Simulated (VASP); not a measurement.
# SbAs (R3m) in VASP: a series of runs

SbAs is run at these levels: r2SCAN; tasks: single point.

Everything below comes from runs of VASP 6.6.1. Logs are shortened: lines on timing, memory, paths and dates and some standing lists are left out, and cuts for length are marked.

## (1) The cell of the first run

The structure is trigonal, space group R3m (No. 160). Conventional cell: a = 4.119 Å, b = 4.119 Å, c = 11.297 Å, α = 90.00°, β = 90.00°, γ = 120.00°. Within 3.6 Å of Sb (site symmetry 3m) lie 6 As at 2.76 to 3.35 Å. Within 3.6 Å of As (site symmetry 3m) lie 6 Sb at 2.76 to 3.35 Å.

## (2) Single point, r2SCAN

POSCAR

```
SbAs
1.0
    2.0594634260      1.1890317691      3.7655024652
   -2.0594634260      1.1890317691      3.7655024652
    0.0000000000     -2.3780635280      3.7655024652
Sb As
1 1
Direct
    0.2290984100      0.2290984100      0.2290984100
    0.7708995900      0.7708995900      0.7708995900
```

INCAR.step1

```
SYSTEM = SbAs
PREC = Accurate ; ENCUT = 520
ISMEAR = -1 ; SIGMA = 0.1
LREAL = .FALSE. ; LASPH = .TRUE.
NELM = 60 ; NBANDS = 12
GGA = PE ; ALGO = Normal
EDIFF = 1E-4 ; LWAVE = .TRUE.
LCHARG = .FALSE.
```

INCAR.step2

```
SYSTEM = SbAs
PREC = Accurate ; ENCUT = 520
EDIFF = 1E-7 ; ISMEAR = -1
SIGMA = 0.1 ; LREAL = .FALSE.
LASPH = .TRUE. ; NELM = 60
ALGO = Normal ; ISIF = 2
LWAVE = .FALSE. ; LCHARG = .FALSE.
METAGGA = R2SCAN ; LMIXTAU = .TRUE.
NBANDS = 12 ; ISTART = 1
```

KPOINTS

```
regular mesh
0
G
  8 8 8
  0 0 0
```

Potentials or basis: VASP PAW PBE potentials, release 64 (Sb, As).

On the command line:

```
> cat potpaw_PBE.64/Sb/POTCAR potpaw_PBE.64/As/POTCAR > POTCAR
> cp INCAR.step1 INCAR
> mpirun -np 1 vasp_std > vasp.out
> cp INCAR.step2 INCAR
> mpirun -np 1 vasp_std > vasp.out
```

OUTCAR:

```text
SYSTEM = SbAs
   PREC = Accurate
   ENCUT = 520
   EDIFF = 1E-7
   ISMEAR = -1
   LREAL = .FALSE.
   LASPH = .TRUE.
   NELM = 60
   ISIF = 2
   METAGGA = R2SCAN
   ISTART = 1

 ion  position               nearest neighbor table
   1  0.229  0.229  0.229-   2 2.76   2 2.76   2 2.76   2 3.35   2 3.35   2 3.35
   2  0.771  0.771  0.771-   1 2.76   1 2.76   1 2.76   1 3.35   1 3.35   1 3.35

  LATTYP: Found a trigonal (rhomboedric) cell.
 ALAT       =     4.4535598083
 COS(alpha) =     0.5723154256

  Lattice vectors:

 A1 = (   2.0594634260,   1.1890317691,   3.7655024652)
 A2 = (  -2.0594634260,   1.1890317691,   3.7655024652)
 A3 = (   0.0000000000,  -2.3780635280,   3.7655024652)

Analysis of symmetry for initial positions (statically):
=====================================================================
 Subroutine PRICEL returns:
 Original cell was already a primitive cell.

 Routine SETGRP: Setting up the symmetry group for a
 trigonal (rhombohedral) supercell.

 Subroutine GETGRP returns: Found  6 space group operations
 (whereof  6 operations were pure point group operations)
 out of a pool of 12 trial point group operations.

The static configuration has the point symmetry C_3v.

Analysis of symmetry for dynamics (positions and initial velocities):
=====================================================================
 Subroutine PRICEL returns:
 Original cell was already a primitive cell.

 Routine SETGRP: Setting up the symmetry group for a
 trigonal (rhombohedral) supercell.

 Subroutine GETGRP returns: Found  6 space group operations
 (whereof  6 operations were pure point group operations)
 out of a pool of 12 trial point group operations.

The dynamic configuration has the point symmetry C_3v.

 Subroutine INISYM returns: Found  6 space group operations
 (whereof  6 operations are pure point group operations),
 and found     1 'primitive' translations

----------------------------------------------------------------------------------------

                                     Primitive cell

  volume of cell :      55.3250

  direct lattice vectors                    reciprocal lattice vectors
     2.059463426  1.189031769  3.765502465     0.242781685  0.140170071  0.088522936
    -2.059463426  1.189031769  3.765502465    -0.242781685  0.140170071  0.088522936
     0.000000000 -2.378063528  3.765502465     0.000000000 -0.280340141  0.088522936

  length of vectors
     4.453559808  4.453559808  4.453559807     0.293984532  0.293984532  0.293984532

  position of ions in fractional coordinates (direct lattice)
     0.229098410  0.229098410  0.229098410
     0.770899590  0.770899590  0.770899590

  ion indices of the primitive-cell ions
   primitive index   ion index
                 1           1
                 2           2

----------------------------------------------------------------------------------------

 KPOINTS: regular mesh

Automatic generation of k-mesh.
 Grid dimensions read from file:
 generate k-points for:    8    8    8

 Generating k-lattice:

  Cartesian coordinates                     Fractional coordinates (reciprocal lattice)
     0.030347711  0.017521259  0.011065367     0.125000000  0.000000000  0.000000000
    -0.030347711  0.017521259  0.011065367     0.000000000  0.125000000  0.000000000
     0.000000000 -0.035042518  0.011065367    -0.000000000 -0.000000000  0.125000000

  Length of vectors
     0.036748067  0.036748067  0.036748067

  Shift w.r.t. Gamma in fractional coordinates (k-lattice)
     0.000000000  0.000000000  0.000000000

 Subroutine IBZKPT returns following result:
 ===========================================

 Found     65 irreducible k-points:

 Following reciprocal coordinates:
            Coordinates               Weight
  0.000000  0.000000  0.000000      1.000000
  0.125000  0.000000  0.000000      6.000000
  0.250000  0.000000  0.000000      6.000000
  0.375000  0.000000  0.000000      6.000000
  0.500000  0.000000  0.000000      3.000000
  0.125000  0.125000  0.000000      6.000000
[... 16 lines left out ...]
  0.250000  0.125000  0.125000      6.000000
  0.375000  0.125000  0.125000      6.000000
 [... further k-points ...]
   k-points           NKPTS =     65   k-points in BZ     NKDIM =     65   number of bands    NBANDS=     12
   number of dos      NEDOS =    301   number of ions     NIONS =      2
   total plane-waves  NPLWV =  46656
   dimension x,y,z NGX =    36 NGY =   36 NGZ =   36
   dimension x,y,z NGXF=    72 NGYF=   72 NGZF=   72
   ions per type =               1   1
   NGX,Y,Z   is equivalent  to a cutoff of  13.44, 13.44, 13.44 a.u.
   NGXF,Y,Z  is equivalent  to a cutoff of  26.88, 26.88, 26.88 a.u.
 SYSTEM =  SbAs
   PREC   = accura    normal or accurate (medium, high low for compatibility)
   ISTART =      1    job   : 0-new  1-cont  2-samecut
   ICHARG =      0    charge: 1-file 2-atom 10-const
   ISPIN  =      1    spin polarized calculation?
   LNONCOLLINEAR =      F non collinear calculations
   LSORBIT =      F    spin-orbit coupling
   LASPH  =      T    aspherical Exc in radial PAW
   ENCUT  =  520.0 eV  38.22 Ry    6.18 a.u.   8.28  8.28  8.28*2*pi/ulx,y,z
   NELM   =     60;   NELMIN=  2; NELMDL=  0     # of ELM steps
   EDIFF  = 0.1E-06   stopping-criterion for ELM
   LREAL  =      F    real-space projection
   EDIFFG = 0.1E-05   stopping-criterion for IOM
   NSW    =      0    number of steps for IOM
   IBRION =     -1    ionic relax: 0-MD 1-quasi-New 2-CG
   NFREE  =      0    steps in history (QN), initial steepest desc. (CG)
   ISIF   =      2    stress and relaxation
   ISYM   =      2    0-nonsym 1-usesym 2-fastsym
   POTIM  = 0.5000    time-step for ionic-motion
   TEBEG  =    0.0;   TEEND  =   0.0 temperature during run
   PSTRESS=    0.0 pullay stress
   NELECT =      10.0000    total number of electrons
   NUPDOWN=      -1.0000    fix difference up-down
   EMIN   =  10.00;   EMAX   =-10.00  energy-range for DOS
   EFERMI =   0.00;   METHOD = LEGACY
   ISMEAR =    -1;   SIGMA  =   0.10  broadening in eV -4-tet -1-fermi 0-gaus
   EFERMI_NEDOS =   21; number of points for ismear=-14 and -15
   IALGO  =     38    algorithm
   IMIX   =      4    mixing-type and parameters
     AMIX     =   0.40;   BMIX     =  1.00
     AMIX_MAG =   1.60;   BMIX_MAG =  1.00
  volume/ion in A,a.u.               =      27.66       186.68
  Fermi-wavevector in a.u.,A,eV,Ry     =   0.925623  1.749174 11.657178  0.856778
  Thomas-Fermi vector in A             =   2.051498
   LORBIT       =      0    0 simple, 1 ext, 2 COOP (PROOUT), +10 PAW based schemes
   METAGGA = R2SCAN    functional components
   LHFCALC =     F    Hartree Fock is set to
   AEXX    =    0.0000 exact exchange contribution
   IVDW    =     0    specifies the selected vdW correction
   LEPSILON=     F    determine dielectric tensor
   LRPA    =     F    only Hartree local field effects (RPA)
 non-spin polarized calculation
  energy-cutoff  :      520.00
  volume of cell :       55.33
 maximum number of plane-waves:      1511
 NGX is ok and might be reduce to    36
   NGX = 17   NGY = 17   NGZ = 17

 number of electron      10.0000000 magnetization

 Free energy of the ion-electron system (eV)
  ---------------------------------------------------
  ext. energy  EPLUGINS =         0.00000000
  ---------------------------------------------------
  free energy    TOTEN  =       -40.40701411 eV

  energy without entropy =      -40.40091145  energy(sigma->0) =      -40.40396278

 E-fermi :   5.7504     XC(G=0):  -9.8546

 val. band max:        5.5895595372   @ k =   0.3750   0.1250   0.1250
 cond. band min:       5.7631752630   @ k =   0.3750   0.2500   0.2500
 fundamental gap:      0.1736157258
 Fermi energy:         5.7503598377

 k-point     1 :       0.0000    0.0000    0.0000
  band No.  band energies     occupation
      1      -8.2802      2.00000
      2      -0.1401      2.00000
      3       3.3228      2.00000
      4       3.7026      2.00000
      5       3.7026      2.00000
      6       7.5840      0.00000
      7       8.5113      0.00000
      8       8.5113      0.00000
      9      12.0758      0.00000
     10      12.0758      0.00000
     11      12.3238      0.00000
     12      13.8002      0.00000

 k-point     2 :       0.1250    0.0000    0.0000
  band No.  band energies     occupation
      1      -8.1006      2.00000
      2      -0.7423      2.00000
      3       3.3500      2.00000
      4       3.6126      2.00000
      5       3.7970      2.00000
      6       7.6424      0.00000
      7       8.1179      0.00000
      8       8.2493      0.00000
      9      11.3156      0.00000
     10      11.8689      0.00000
     11      12.0849      0.00000
     12      14.8638      0.00000

 k-point     3 :       0.2500    0.0000    0.0000
  band No.  band energies     occupation
      1      -7.5743      2.00000
      2      -2.0915      2.00000
      3       3.2204      2.00000
      4       3.4229      2.00000
      5       4.2511      2.00000
      6       6.9469      0.00001
      7       7.4604      0.00000
      8       7.6098      0.00000
      9      11.5100      0.00000
     10      12.1322      0.00000
     11      12.9360      0.00000
     12      16.9967      0.00000
[... 286 lines left out ...]
 k-point    23 :       0.2500    0.1250    0.1250
  band No.  band energies     occupation
      1      -7.8990      2.00000
      2      -1.4906      2.00000
      3       2.6647      2.00000
      4       3.8948      2.00000
      5       4.8436      1.99977
      6       6.9649      0.00001
      7       7.3533      0.00000
      8       8.6983      0.00000
      9      11.6500      0.00000
     10      12.1525      0.00000
     11      12.7970      0.00000
     12      14.4527      0.00000

 k-point    24 :       0.3750    0.1250    0.1250
  band No.  band energies     occupation
      1      -7.3103      2.00000
      2      -2.5942      2.00000
      3       1.9715      2.00000
      4       3.6667      2.00000
      5       5.5896      1.66627
      6       5.9508      0.23746
      7       6.9669      0.00001
      8       8.8638      0.00000
      9      11.6890      0.00000
     10      12.9322      0.00000
     11      13.6911      0.00000
     12      16.0348      0.00000

 [... further k-points ...]

------------------------ aborting loop because EDIFF is reached ----------------------------------------

  FORCE on cell =-STRESS in cart. coord.  units (eV):
  Direction    XX          YY          ZZ          XY          YZ          ZX
  --------------------------------------------------------------------------------------
  -------------------------------------------------------------------------------------
  Total       -0.9089230     -0.9089230     -0.6848584     -0.0000000     -0.0000000      0.0000000
  in kB      -26.3218227    -26.3218228    -19.8330567     -0.0000000     -0.0000000      0.0000000
  external PRESSURE =     -24.1589007 kB  Pullay stress =       0.0000000 kB

 VOLUME and BASIS-vectors are now :
 -----------------------------------------------------------------------------
  energy-cutoff  :      520.00
  volume of cell :       55.33
      direct lattice vectors                 reciprocal lattice vectors
     2.059463426  1.189031769  3.765502465     0.242781685  0.140170071  0.088522936
    -2.059463426  1.189031769  3.765502465    -0.242781685  0.140170071  0.088522936
     0.000000000 -2.378063528  3.765502465     0.000000000 -0.280340141  0.088522936

 POSITION                                       TOTAL-FORCE (eV/Angst)
 -----------------------------------------------------------------------------------
      0.00000      0.00000      2.58801         0.000000     -0.000000     -0.246967
      0.00000      0.00000      8.70847         0.000000      0.000000      0.246967
 -----------------------------------------------------------------------------------
    total drift:                               -0.000000      0.000000      0.000359

  FREE ENERGIE OF THE ION-ELECTRON SYSTEM (eV)
  ---------------------------------------------------
  free  energy   TOTEN  =       -40.4070141069 eV

  energy  without entropy=      -40.4009114530  energy(sigma->0) =      -40.40396278
```

Wall time 2 min (1 thread of Intel Xeon Platinum 8488C (Sapphire Rapids), shared host); peak memory 0.24 GiB.

Results:

```
Free energy            : -40.4070 eV
Pressure               : -2.4 GPa
Largest force          : 0.247 eV/Å
Band gap on the k mesh : zero (bands 5 and 6 overlap by 0.34 eV)
```

Forces in eV/Å, atoms in the order of the input:
```
Sb   0.000  0.000 -0.247
As   0.000  0.000  0.247
```

Stress tensor (GPa, compression positive):
```
-2.63  0.00  0.00
 0.00 -2.63  0.00
 0.00  0.00 -1.98
```

Levels at points of the mesh, in eV from the Fermi level:
```
           k point  band 1  band 2  band 3  band 4  band 5  band 6  band 7  band 8  band 9  band 10
(0.00, 0.00, 0.00)  -14.03   -5.89   -2.43   -2.05   -2.05    1.83    2.76    2.76    6.33     6.33
(0.50, 0.00, 0.00)  -11.89  -10.19   -2.54   -2.54   -0.47   -0.32    0.53    1.07    8.20     8.68
(0.50, 0.50, 0.00)  -11.80   -8.95   -5.57   -3.95   -3.86    1.80    4.90    5.99    6.58     9.73
(0.50, 0.50, 0.50)  -12.85   -9.49   -1.70   -1.70   -0.64    0.62    0.62    1.40    7.58     9.57
```

Caveat: semilocal functionals underestimate gaps, and a narrow one can read as zero; the PAW data sets were made with another functional, which shifts forces and pressure a little; spin-orbit coupling is left out, which moves the levels of the heavy elements.

(Part 1 of 2 ends here.)

The gap in the log of VASP goes by the Fermi energy; the results here count the filled bands.